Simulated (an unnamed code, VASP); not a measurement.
# Cross-check of AlAs between VASP and the unnamed code

Wanted: the spread between two codes on one cell, functional and k mesh. Of the first pair: The cell is taken from a series of runs on this material, whose earlier steps may have relaxed, scaled, displaced or heated it; both programs get it as it stands.

Main program and level: unnamed code; plane waves, with VASP 6.6.1 beside it; PBE.

### Step 1. Starting point

It takes space group F-43m (No. 216, cubic). Conventional cell: a = 5.727 Å, b = 5.727 Å, c = 5.727 Å, α = 90.00°, β = 90.00°, γ = 90.00°. Nearest to Al lie 4 As at 2.48 Å. As has 4 Al at 2.48 Å nearest. Farther neighbours are not listed.

As a file:

```cif
data_structure
_symmetry_space_group_name_H-M 'P 1'
_symmetry_Int_Tables_number 1
_cell_length_a 4.0499
_cell_length_b 4.0499
_cell_length_c 4.0499
_cell_angle_alpha 60.000
_cell_angle_beta 60.000
_cell_angle_gamma 60.000
_cell_volume 46.97
loop_
_atom_site_label
_atom_site_type_symbol
_atom_site_fract_x
_atom_site_fract_y
_atom_site_fract_z
_atom_site_occupancy
Al1 Al 0.00000 0.00000 0.00000 1
As2 As 0.75000 0.75000 0.75000 1
```

### Step 2. The unnamed code: relaxation of cell and atoms, PBE

The unnamed code runs on its PAW soft_1 files.

The relaxed volume is the usual yardstick between codes: in a stiff, nearly cubic crystal its relative difference is about their pressure difference at one cell divided by the bulk modulus.

input.yaml

```yaml
crystal:
  lattice:
    - [0.0, 2.8636840528, 2.8636840528]
    - [2.8636840528, 0.0, 2.8636840528]
    - [2.8636840528, 2.8636840528, 0.0]
  atoms:
    - { symbol: Al, position: [0.0, 0.0, 0.0] }
    - { symbol: As, position: [0.75, 0.75, 0.75] }
kpoints:
  mp_grid: { grid: [8, 8, 8] }
hamiltonian:
  xc: pbe
  pseudopotentials: { kind: paw, paw: { folder: soft_1 } }
scf:
  occupations: { method: fixed }
output:
  forces: true
  stress: true
  eigenvalues: true
relax:
  adjacent_minimum: "off"
  f_tol: 0.001
  max_steps: 60
  cell: { stress_tol: 0.01 }
```

On the command line:

```bash
dft run input.yaml --threads 4 --pin off --max-ram 10240MiB --backend cpu --events-out ev --progress --plain --runs-dir out
```

Numbers of over 12 decimals in the logs are rounded to 6 here.

Log:

```text
Engine: dft, x86_64-unknown-linux-gnu
Pseudopotentials: kind: paw
Pseudopotential: Al, paw, valence charge 3, recommended cutoff 420 eV (normal), soft_1/Al.paw
Pseudopotential: As, paw, valence charge 15, recommended cutoff 420 eV (normal), soft_1/As.paw
Functional definition: PBE
  parameter kappa = 0.804
  parameter beta = 0.066725
  exchange = pbe_x(kappa = kappa, mu = beta*pi^2/3)
  correlation = pbe_c(beta = beta)
Crystal: 2 atoms, lattice volume = 46.968 Å³
Basis set: ecut = 420 eV, 941 PW (Γ), exchange–correlation on 60×60×60 points (8 copies of the dense FFT grid, shifted against one another)
Bands: 13, of which v1, the nominal top of the filled ones, is band 9 counted from 1 (8 counted from 0)
Symmetry: 24 space group operations
Space group: F-43m (ITA 216), of the structure as read, at distance tolerance 3.6e-5 Å
k-points: 29 of 512 (time reversal used)
Non-local potential: Al, projectors of the file, l = 0: 2, l = 1: 2, l = 2: 1
Non-local potential: As, projectors of the file, l = 0: 2, l = 1: 2, l = 2: 3, l = 3: 1
PAW form: soft (Blöchl's): semilocal exchange-correlation on the pseudo side does not see the compensation charge
PAW one-centre angular grid: Al, 110 points (default); XC on 64 Gauss nodes
PAW one-centre angular grid: As, 590 points (default); XC on 64 Gauss nodes
Initial density: superposition of atomic densities (chi_scale 0.1, normalization cell, long waves kept (reshape's long-wave potential 0.00 eV rms))
Initial wavefunctions: pseudopotential atomic-orbital guess
Functional: x = pbe(κ = 0.804, μ = 0.219515), c = pbe(β = 0.066725)
SCF iter   1: F=—  HF=-5394.742386 eV  |F-HF|=—  |Δ(HF+E_count)|=         —  Δρ=3.52e-2  dr2=6.57e-1  ethr=3.10e-3  ⟨swp⟩=4.5  Hψ=1928  notcnv=0  defer=44
preconditioner: auto → none  [insulator: Δε(μ)=1.852 eV  Ē_g=9.913 eV  n_scr=14 (ndim 8)  ℏωp=15.3 eV  f_vac=0.000  ε∞_Penn≈3.4]
SCF iter   2: F=—  HF=-5394.633015 eV  |F-HF|=—  |Δ(HF+E_count)|=   1.09e-1  Δρ=1.62e-2  dr2=9.21e-2  ethr=3.10e-3  ⟨swp⟩=2.1  Hψ=690  notcnv=0  defer=46
SCF iter   3: F=—  HF=-5394.625421 eV  |F-HF|=—  |Δ(HF+E_count)|=   7.59e-3  Δρ=4.25e-3  dr2=9.93e-3  ethr=5.11e-4  ⟨swp⟩=3.0  Hψ=707  notcnv=0  defer=47
SCF iter   4: F=—  HF=-5394.622717 eV  |F-HF|=—  |Δ(HF+E_count)|=   2.70e-3  Δρ=7.78e-4  dr2=1.49e-4  ethr=5.52e-5  ⟨swp⟩=2.0  Hψ=703  notcnv=0  defer=52
SCF iter   5: F=—  HF=-5394.622764 eV  |F-HF|=—  |Δ(HF+E_count)|=   4.73e-5  Δρ=2.01e-4  dr2=7.58e-6  ethr=8.28e-7  ⟨swp⟩=2.2  Hψ=525  notcnv=0  defer=52
SCF iter   6: F=—  HF=-5394.622759 eV  |F-HF|=—  |Δ(HF+E_count)|=   4.57e-6  Δρ=2.21e-5  dr2=1.21e-7  ethr=4.21e-8  ⟨swp⟩=2.2  Hψ=476  notcnv=0
SCF iter   7: F=-5394.622759 eV  HF=-5394.622759 eV  |F-HF|=1.22e-10  |Δ(HF+E_count)|=   1.83e-7  Δρ=1.73e-6  dr2=1.76e-9  ethr=5.56e-10  ⟨swp⟩=6.2  Hψ=2047  notcnv=0
SCF 1 converged in 7 iterations: F = -5394.622759 eV  dr2 = 1.76e-9
  greatest PAW one-centre occupation: 0.999 electrons in one spin orbital (limit 2), on the As atom at site 1 (counted from 0), in its partial waves of l = 2
relax step   1: F+E_penalty+E_count = -5394.62275946 eV  Δ(F+E_penalty+E_count) = +0.000e0 eV  max|allowed force component| = 8.587e-17 eV/Å  Δτ_max = 0.0000 Å  P = +0.026 GPa  Ω = 46.968 Å³  (7 SCF iters, dr2 threshold 1.00e-7 eV, accepted)
[...]
relax step   2: F+E_penalty+E_count = -5394.62275892 eV  Δ(F+E_penalty+E_count) = +5.404e-7 eV  max|allowed force component| = 1.368e-17 eV/Å  Δτ_max = 0.0000 Å  P = +0.003 GPa  Ω = 46.985 Å³  energy of the carried Pulay correction = -2.030e-6 eV  (3 SCF iters, dr2 threshold 1.74e-9 eV, accepted)
[...]
relax step   3: F+E_penalty+E_count = -5394.62275892 eV  Δ(F+E_penalty+E_count) = -8.476e-10 eV  max|allowed force component| = 3.339e-17 eV/Å  Δτ_max = 0.0000 Å  P = +0.003 GPa  Ω = 46.985 Å³  stress off target by 2.70e-3 GPa  SCF on the basis re-selected at this cell (its energy is not comparable with the rows above)  (5 SCF iters)
basis re-selected at this cell: Δ(F+E_penalty+E_count) = -8.476e-10 eV, ΔP = +0.000 GPa vs the last step (what re-selecting the basis moved, of the pressure what is left beyond the Pulay correction that the steps carried, after the strain that the cell walked since its last selection, with what the two solves' SCF thresholds leave and, on support functions, any second-order correction that the steps lacked; it is no  [...]
SCF converged after 5 iterations
Free energy (F): -5394.622759 eV
Harris-Foulkes:  -5394.622759 eV  (|F-HF|=2.73e-12)
Internal energy: -5394.622759 eV  (E = F + TS)
E sigma→0 (E₀):  -5394.622759 eV
Fermi energy:    5.737541 eV
--- Per-component energies (eV) ---
  E_band       = -277.069911
  E_kinetic    = 119.960704
  E_local      = -2407.304231  (includes V_loc(G=0)·N_el)
  E_nonlocal   = -383.270069
  E_hartree    = 1306.089935
  E_xc         = -107.888115
  E_vxc        = -102.649659  (∫ρ·V_xc dr)
  E_paw        = -2482.970115  (= ΣΔE_a)
  E_vpaw       = -115.986509  (= ΣTr[D̂ρ^β])
  E_aug_tail   = -0.000006  (compensation charges beyond the density's cutoff)
  E_ewald      = -1439.240863
  E_smearing   = -0.000000  (= −TS)
  E_closure    = 0.000000  (closes the sum)
  Σ components = -5394.622759   (vs F -5394.622759, Δ=0.00e0)
--- Forces (eV/Å), atoms counted from 1 ---
  atom   1  Al    -0.00000000    -0.00000000     0.00000000
  atom   2  As     0.00000000     0.00000000    -0.00000000
  max |Σ_I F_I| component: 6.27e-17 eV/Å
--- Stress (GPa, compression-positive) ---
        0.002704      -0.000000      -0.000000
       -0.000000       0.002704       0.000000
        0.000000       0.000000       0.002704
  P = ⅓ Tr σ = 0.0027 GPa (0.027 kbar)
--- Band table (eV; the first three rows and the last of 29) ---
  k-point 0: bands = [... 5 lower, -5.9300, 5.7375, 5.7375, 5.7375, 7.5162, 9.9795, 9.9795, 9.9795]
  k-point 1: bands = [... 5 lower, -5.7845, 4.3157, 5.5831, 5.5831, 8.3198, 10.2515, 10.2515, 10.3311]
  k-point 2: bands = [... 5 lower, -5.3823, 2.4203, 5.2766, 5.2766, 8.2112, 10.5946, 10.5946, 11.9858]
  k-point 28: bands = [... 5 lower, -4.0536, 0.7550, 2.7019, 3.0408, 10.0535, 11.2031, 11.3217, 11.7635]
--- Relaxed structure (2 steps of the walk, 2 accepted, 1 SCFs on fresh bases) ---
  F+E_penalty+E_count = -5394.62275892 eV   max|allowed force component| = 3.339e-17 eV/Å   (the final SCF, on the basis selected at the relaxed cell)
  cell:  # Å, volume = 46.9848 Å³
    - [0, 2.864019, 2.864019]
    - [2.864019, 0, 2.864019]
    - [2.864019, 2.864019, 0]
  atoms:
    - { symbol: Al, position: [0, 0, 0] }
    - { symbol: As, position: [0.75, 0.75, 0.75] }
```

It took 1.6 s on 4 threads of Intel Xeon Platinum 8375C at 2.90GHz (Ice Lake), shared host; peak memory 0.37 GiB.

### Step 3. VASP: relaxation of cell and atoms, PBE

The same cell, functional and mesh now go to VASP, with its own data sets.

Lines of VASP's logs that name or quote its potential files are left out.

INCAR

```
SYSTEM = AlAs
PREC = Accurate
ENCUT = 500
EDIFF = 1E-07
NELM = 120
ISMEAR = 0
SIGMA = 0.01
LREAL = .FALSE.
ALGO = Normal
GGA = PE
NBANDS = 10
LORBIT = 11
LWAVE = .FALSE.
LCHARG = .FALSE.
ISIF = 3
IBRION = 2
NSW = 80
EDIFFG = -0.005
LASPH = .TRUE.
GGA_COMPAT = .FALSE.
NELMIN = 4
EFERMI = MIDGAP
KPAR = 2
```

POSCAR

```
AlAs
1.0
    0.0000000000      2.8636840000      2.8636840000
    2.8636840000      0.0000000000      2.8636840000
    2.8636840000      2.8636840000      0.0000000000
Al As
1 1
Direct
    0.0000000000      0.0000000000      0.0000000000
    0.7500000000      0.7500000000      0.7500000000
```

KPOINTS

```
Automatic mesh
0
Gamma
8 8 8
0 0 0
```

PAW data sets: Al and As (PBE family, release 64).

On the command line:

```bash
mpirun -np 2 vasp_std
```

Log:

```text
[banner, memory and clock lines left out]
running    2 mpi-ranks, on    1 nodes
 distrk:  each k-point on    1 cores,    2 groups
 distr:  one band on    1 cores,    1 groups

 POSCAR found type information on POSCAR AlAs
 POSCAR found :  2 types and       2 ions
 LDA part: xc-table for (Slater+PW92), standard interpolation
 POSCAR, INCAR and KPOINTS ok, starting setup
 FFT: planning ... GRIDC
 FFT: planning ... GRID_SOFT
 FFT: planning ... GRID
 WAVECAR not read
 entering main loop
       N       E                     dE             d eps       ncg     rms          rms(c)
DAV:   1     0.131843329359E+02    0.13184E+02   -0.27955E+03   580   0.574E+02
DAV:   2    -0.873665299959E+01   -0.21921E+02   -0.21297E+02   768   0.872E+01
DAV:   3    -0.959530804262E+01   -0.85866E+00   -0.85784E+00   696   0.184E+01
DAV:   4    -0.960274717825E+01   -0.74391E-02   -0.74386E-02   690   0.206E+00
DAV:   5    -0.960291040654E+01   -0.16323E-03   -0.16323E-03   704   0.277E-01    0.312E+00
DAV:   6    -0.941743677374E+01    0.18547E+00   -0.35814E-01   614   0.230E+00    0.181E+00
DAV:   7    -0.938709801179E+01    0.30339E-01   -0.16547E-01   694   0.171E+00    0.670E-01
DAV:   8    -0.938769441339E+01   -0.59640E-03   -0.11263E-02   616   0.531E-01    0.110E-01
DAV:   9    -0.938782160974E+01   -0.12720E-03   -0.40558E-04   690   0.124E-01    0.644E-02
DAV:  10    -0.938796661974E+01   -0.14501E-03   -0.21751E-04   650   0.843E-02    0.950E-03
DAV:  11    -0.938796803318E+01   -0.14134E-05   -0.25318E-05   706   0.210E-02    0.671E-03
DAV:  12    -0.938796802153E+01    0.11653E-07   -0.16040E-06   650   0.737E-03    0.285E-03
DAV:  13    -0.938796813543E+01   -0.11390E-06   -0.70540E-07   632   0.379E-03    0.145E-03
DAV:  14    -0.938796812411E+01    0.11315E-07   -0.29793E-08   346   0.973E-04
   1 F= -.93879681E+01 E0= -.93879681E+01  d E =-.938797E+01
 curvature:   0.00 expect dE= 0.000E+00 dE for cont linesearch  0.000E+00
 trial: gam= 0.00000 g(F)=  0.288E-48 g(S)=  0.225E-03 ort = 0.000E+00 (trialstep = 0.100E+01)
 search vector abs. value=  0.225E-03
 bond charge predicted
       N       E                     dE             d eps       ncg     rms          rms(c)
DAV:   1    -0.938822827142E+01   -0.26014E-03   -0.47961E-03   632   0.323E-01    0.664E-02
DAV:   2    -0.938807194810E+01    0.15632E-03   -0.30796E-04   624   0.840E-02    0.322E-02
DAV:   3    -0.938803230656E+01    0.39642E-04   -0.13921E-04   636   0.499E-02    0.119E-02
DAV:   4    -0.938802935399E+01    0.29526E-05   -0.65393E-06   610   0.130E-02    0.660E-03
DAV:   5    -0.938802858021E+01    0.77378E-06   -0.78008E-07   684   0.452E-03    0.378E-03
DAV:   6    -0.938802857870E+01    0.15128E-08   -0.41544E-08   330   0.128E-03
   2 F= -.93880286E+01 E0= -.93880286E+01  d E =-.604546E-04
 trial-energy change:   -0.000060  1 .order   -0.000064   -0.000225    0.000098
 step:   0.6839(harm=  0.6967)  dis= 0.00000  next Energy=    -9.388044 (dE=-0.761E-04)
 bond charge predicted
       N       E                     dE             d eps       ncg     rms          rms(c)
DAV:   1    -0.938806240042E+01   -0.33820E-04   -0.47551E-04   632   0.102E-01    0.211E-02
DAV:   2    -0.938804742324E+01    0.14977E-04   -0.30644E-05   620   0.264E-02    0.103E-02
DAV:   3    -0.938804436936E+01    0.30539E-05   -0.13917E-05   632   0.158E-02    0.382E-03
DAV:   4    -0.938804431430E+01    0.55065E-07   -0.65216E-07   610   0.412E-03
   3 F= -.93880443E+01 E0= -.93880443E+01  d E =-.761902E-04
 curvature:  -0.35 expect dE=-0.215E-09 dE for cont linesearch -0.215E-09
 trial: gam=-0.00165 g(F)=  0.193E-47 g(S)=  0.619E-09 ort = 0.374E-06 (trialstep = 0.937E+00)
 search vector abs. value=  0.100E-09
 reached required accuracy - stopping structural energy minimisation
```

Hardware: 2 MPI ranks of AMD EPYC 7B13 (Zen 3), shared host.

Parts of OUTCAR (step 3):

```text
ion  position               nearest neighbor table
   1  0.000  0.000  0.000-   2 2.48   2 2.48   2 2.48   2 2.48
   2  0.750  0.750  0.750-   1 2.48   1 2.48   1 2.48   1 2.48

  LATTYP: Found a face centered cubic cell.
 ALAT       =     5.7273680000

 Subroutine GETGRP returns: Found 24 space group operations
 (whereof 24 operations were pure point group operations)

The static configuration has the point symmetry T_d .

 Found     29 irreducible k-points:

   k-points           NKPTS =     29   k-points in BZ     NKDIM =     29   number of bands    NBANDS=     10

   dimension x,y,z NGX =    30 NGY =   30 NGZ =   30
   dimension x,y,z NGXF=    60 NGYF=   60 NGZF=   60

   ENCUT  =  500.0 eV  36.75 Ry    6.06 a.u.   7.38  7.38  7.38*2*pi/ulx,y,z

   NELECT =       8.0000    total number of electrons

 k-points in reciprocal lattice and weights: Automatic mesh
   0.00000000  0.00000000  0.00000000       0.002
   0.12500000  0.00000000  0.00000000       0.016
   0.25000000  0.00000000  0.00000000       0.016
   0.37500000  0.00000000  0.00000000       0.016
   0.50000000  0.00000000  0.00000000       0.008
   0.12500000  0.12500000  0.00000000       0.012
   0.25000000  0.12500000  0.00000000       0.047
   0.37500000  0.12500000  0.00000000       0.047
   0.50000000  0.12500000  0.00000000       0.047
[...]
-0.37500000  0.50000000  0.12500000       0.023
  -0.25000000  0.50000000  0.25000000       0.012

 average (electrostatic) potential at core
       1 -76.5558       2 -49.9005

 E-fermi :   4.3229

 k-point     1 :       0.0000    0.0000    0.0000
  band No.  band energies     occupation
      1      -8.0836      2.00000
      2       3.5737      2.00000
      3       3.5737      2.00000
      4       3.5737      2.00000
      5       5.3371      0.00000
      6       7.7963      0.00000
      7       7.7963      0.00000
      8       7.7963      0.00000
      9      12.2435      0.00000
    ...

 k-point     2 :       0.1250    0.0000    0.0000
  band No.  band energies     occupation
      1      -7.9381      2.00000
      2       2.1491      2.00000
      3       3.4185      2.00000
      4       3.4185      2.00000
      5       6.1405      0.00000
      6       8.0687      0.00000
      7       8.0687      0.00000
      8       8.1505      0.00000
      9      11.9303      0.00000
    ...

 k-point     3 :       0.2500    0.0000    0.0000
  band No.  band energies     occupation
      1      -7.5359      2.00000
      2       0.2536      2.00000
      3       3.1110      2.00000
      4       3.1110      2.00000
      5       6.0308      0.00000
      6       8.4138      0.00000
      7       8.4138      0.00000
      8       9.8063      0.00000
      9      11.8198      0.00000
    ...

  Total        0.0000925      0.0000925      0.0000925      0.0000000      0.0000000     -0.0000000
  in kB        0.0031474      0.0031474      0.0031474      0.0000000      0.0000000     -0.0000000
  external PRESSURE =       0.0031474 kB  Pullay stress =       0.0000000 kB

  energy-cutoff  :      500.00
  volume of cell :       47.10
      direct lattice vectors                 reciprocal lattice vectors
     0.000000000  2.866320803  2.866320803    -0.174439651  0.174439651  0.174439651
     2.866320803 -0.000000000  2.866320803     0.174439651 -0.174439651  0.174439651
     2.866320803  2.866320803  0.000000000     0.174439651  0.174439651 -0.174439651

 POSITION                                       TOTAL-FORCE (eV/Angst)
 -----------------------------------------------------------------------------------
      0.00000      0.00000      0.00000         0.000000      0.000000      0.000000
      4.29948      4.29948      4.29948        -0.000000     -0.000000     -0.000000
 -----------------------------------------------------------------------------------
    total drift:                                0.000000      0.000000      0.000000

  FREE ENERGIE OF THE ION-ELECTRON SYSTEM (eV)
  ---------------------------------------------------
  free  energy   TOTEN  =        -9.3880443143 eV

  energy  without entropy=       -9.3880443143  energy(sigma->0) =       -9.38804431

 reached required accuracy - stopping structural energy minimisation

 total charge
# of ion       s       p       d       tot
------------------------------------------
    1        0.404   0.355   0.000   0.759
    2        1.194   1.657   0.023   2.874
--------------------------------------------------
tot          1.598   2.012   0.023   3.633

[... 3 further parts left out ...]
```

CONTCAR:

```
AlAs
   1.00000000000000
     0.0000000000000000    2.8663208026519098    2.8663208026519098
     2.8663208026519098   -0.0000000000000000    2.8663208026519098
     2.8663208026519098    2.8663208026519098    0.0000000000000000
  Al              As
     1     1
Direct
     0.0000000000000000    0.0000000000000000    0.0000000000000000
     0.7500000000000000    0.7500000000000000    0.7500000000000000
```

The run keeps the 24 symmetry operations of its start, so it cannot find a distortion of lower symmetry.

### Step 4. Side by side

Known differences besides the potentials themselves: fixed occupations in the unnamed code, narrow Gaussian smearing in VASP; the data sets hold 18 valence electrons in the unnamed code (on its PAW soft_1 files) and 8 in VASP; the cutoff is 420 eV in the unnamed code and 500 eV in VASP; the unnamed code adds a Pulay correction to the stress that steers its cell, VASP none. Total energies have different zeros and are not compared.

Compared:

```csv
quantity,unnamed code,VASP,difference
volume (Å³),46.98,47.10,-0.24 %
"edge a after relaxation, in the typed setting (Å)",4.050,4.054,-0.08 %
```

### Step 5. The unnamed code: relaxation, PBE

This run makes the geometry at which the two programs are then compared.

The structure compared here is the end of the unnamed-code relaxation.

input.yaml, the sections that differ from step 2:

```yaml
crystal:
  lattice:
    - [0.0, 2.7494585096, 2.9428739026]
    - [2.7494585096, 0.0, 2.9428739026]
    - [2.7494585096, 2.7494585096, 0.0]
  atoms:
    - { symbol: Al, position: [0.0, 0.0, 0.0] }
    - { symbol: As, position: [0.75, 0.75, 0.75] }
  conventional_axes: [[-1, 1, 1], [1, -1, 1], [1, 1, -1]]
kpoints:
  mp_grid: { grid: [12, 12, 12] }
relax:
  adjacent_minimum: "off"
  f_tol: 0.001
  max_steps: 60
  cell: { stress_tol: 0.01, fix: [a, b, gamma] }
# hamiltonian, scf, output: as in step 2
```

On the command line:

```bash
dft run input.yaml --threads 4 --pin off --max-ram 10240MiB --backend cpu --events-out ev --progress --plain --runs-dir out
```

Log:

```text
[...]
Crystal: 2 atoms, lattice volume = 44.493 Å³
Basis set: ecut = 420 eV, 901 PW (Γ), exchange–correlation on 54×54×54 points (8 copies of the dense FFT grid, shifted against one another)
Bands: 13, of which v1, the nominal top of the filled ones, is band 9 counted from 1 (8 counted from 0)
Symmetry: 8 space group operations
[...]
k-points: 163 of 1728 (time reversal used)
[...]
k-point 162: bands = [... 5 lower, -3.8565, 0.4524, 4.4051, 4.4051, 7.9316, 9.0105, 16.6979, 16.6979]
--- Relaxed structure (3 steps of the walk, 3 accepted, 1 SCFs on fresh bases) ---
[...]
cell:  # Å, volume = 44.8782 Å³
    - [-7.06363945069873e-19, 2.7494585096, 2.968323]
    - [2.7494585096, 0, 2.968323]
    - [2.7494585096, 2.7494585096, -6.599393735257026e-19]
  atoms:
    - { symbol: Al, position: [0, 0, 0] }
    - { symbol: As, position: [0.75, 0.75, 0.75] }
[key lines of the parts left out:]
SCF converged after 5 iterations
Free energy (F): -5394.569915 eV
Fermi energy:    6.374905 eV
P = ⅓ Tr σ = 3.2422 GPa (32.422 kbar)
```

Wall time 9.3 s (4 threads of Intel Xeon Platinum 8375C at 2.90GHz (Ice Lake), shared host); peak memory 0.48 GiB.

(Continued in part 2 of 2.)

[Lines on the potential files, build, host, timing and source positions are cut from VASP's logs without a mark.]

[Logs are printed without paths, hosts, clocks, repeated set-up lines and the standing remarks that a program may print on its own settings, such as how far it seeks lower states.]

[Hosts, paths, dates, database ids (printed as entryN), source tags and the programs' standing remarks are cut or masked in the printed files.]

[VASP runs that did not converge can be left out without a line of their own.]
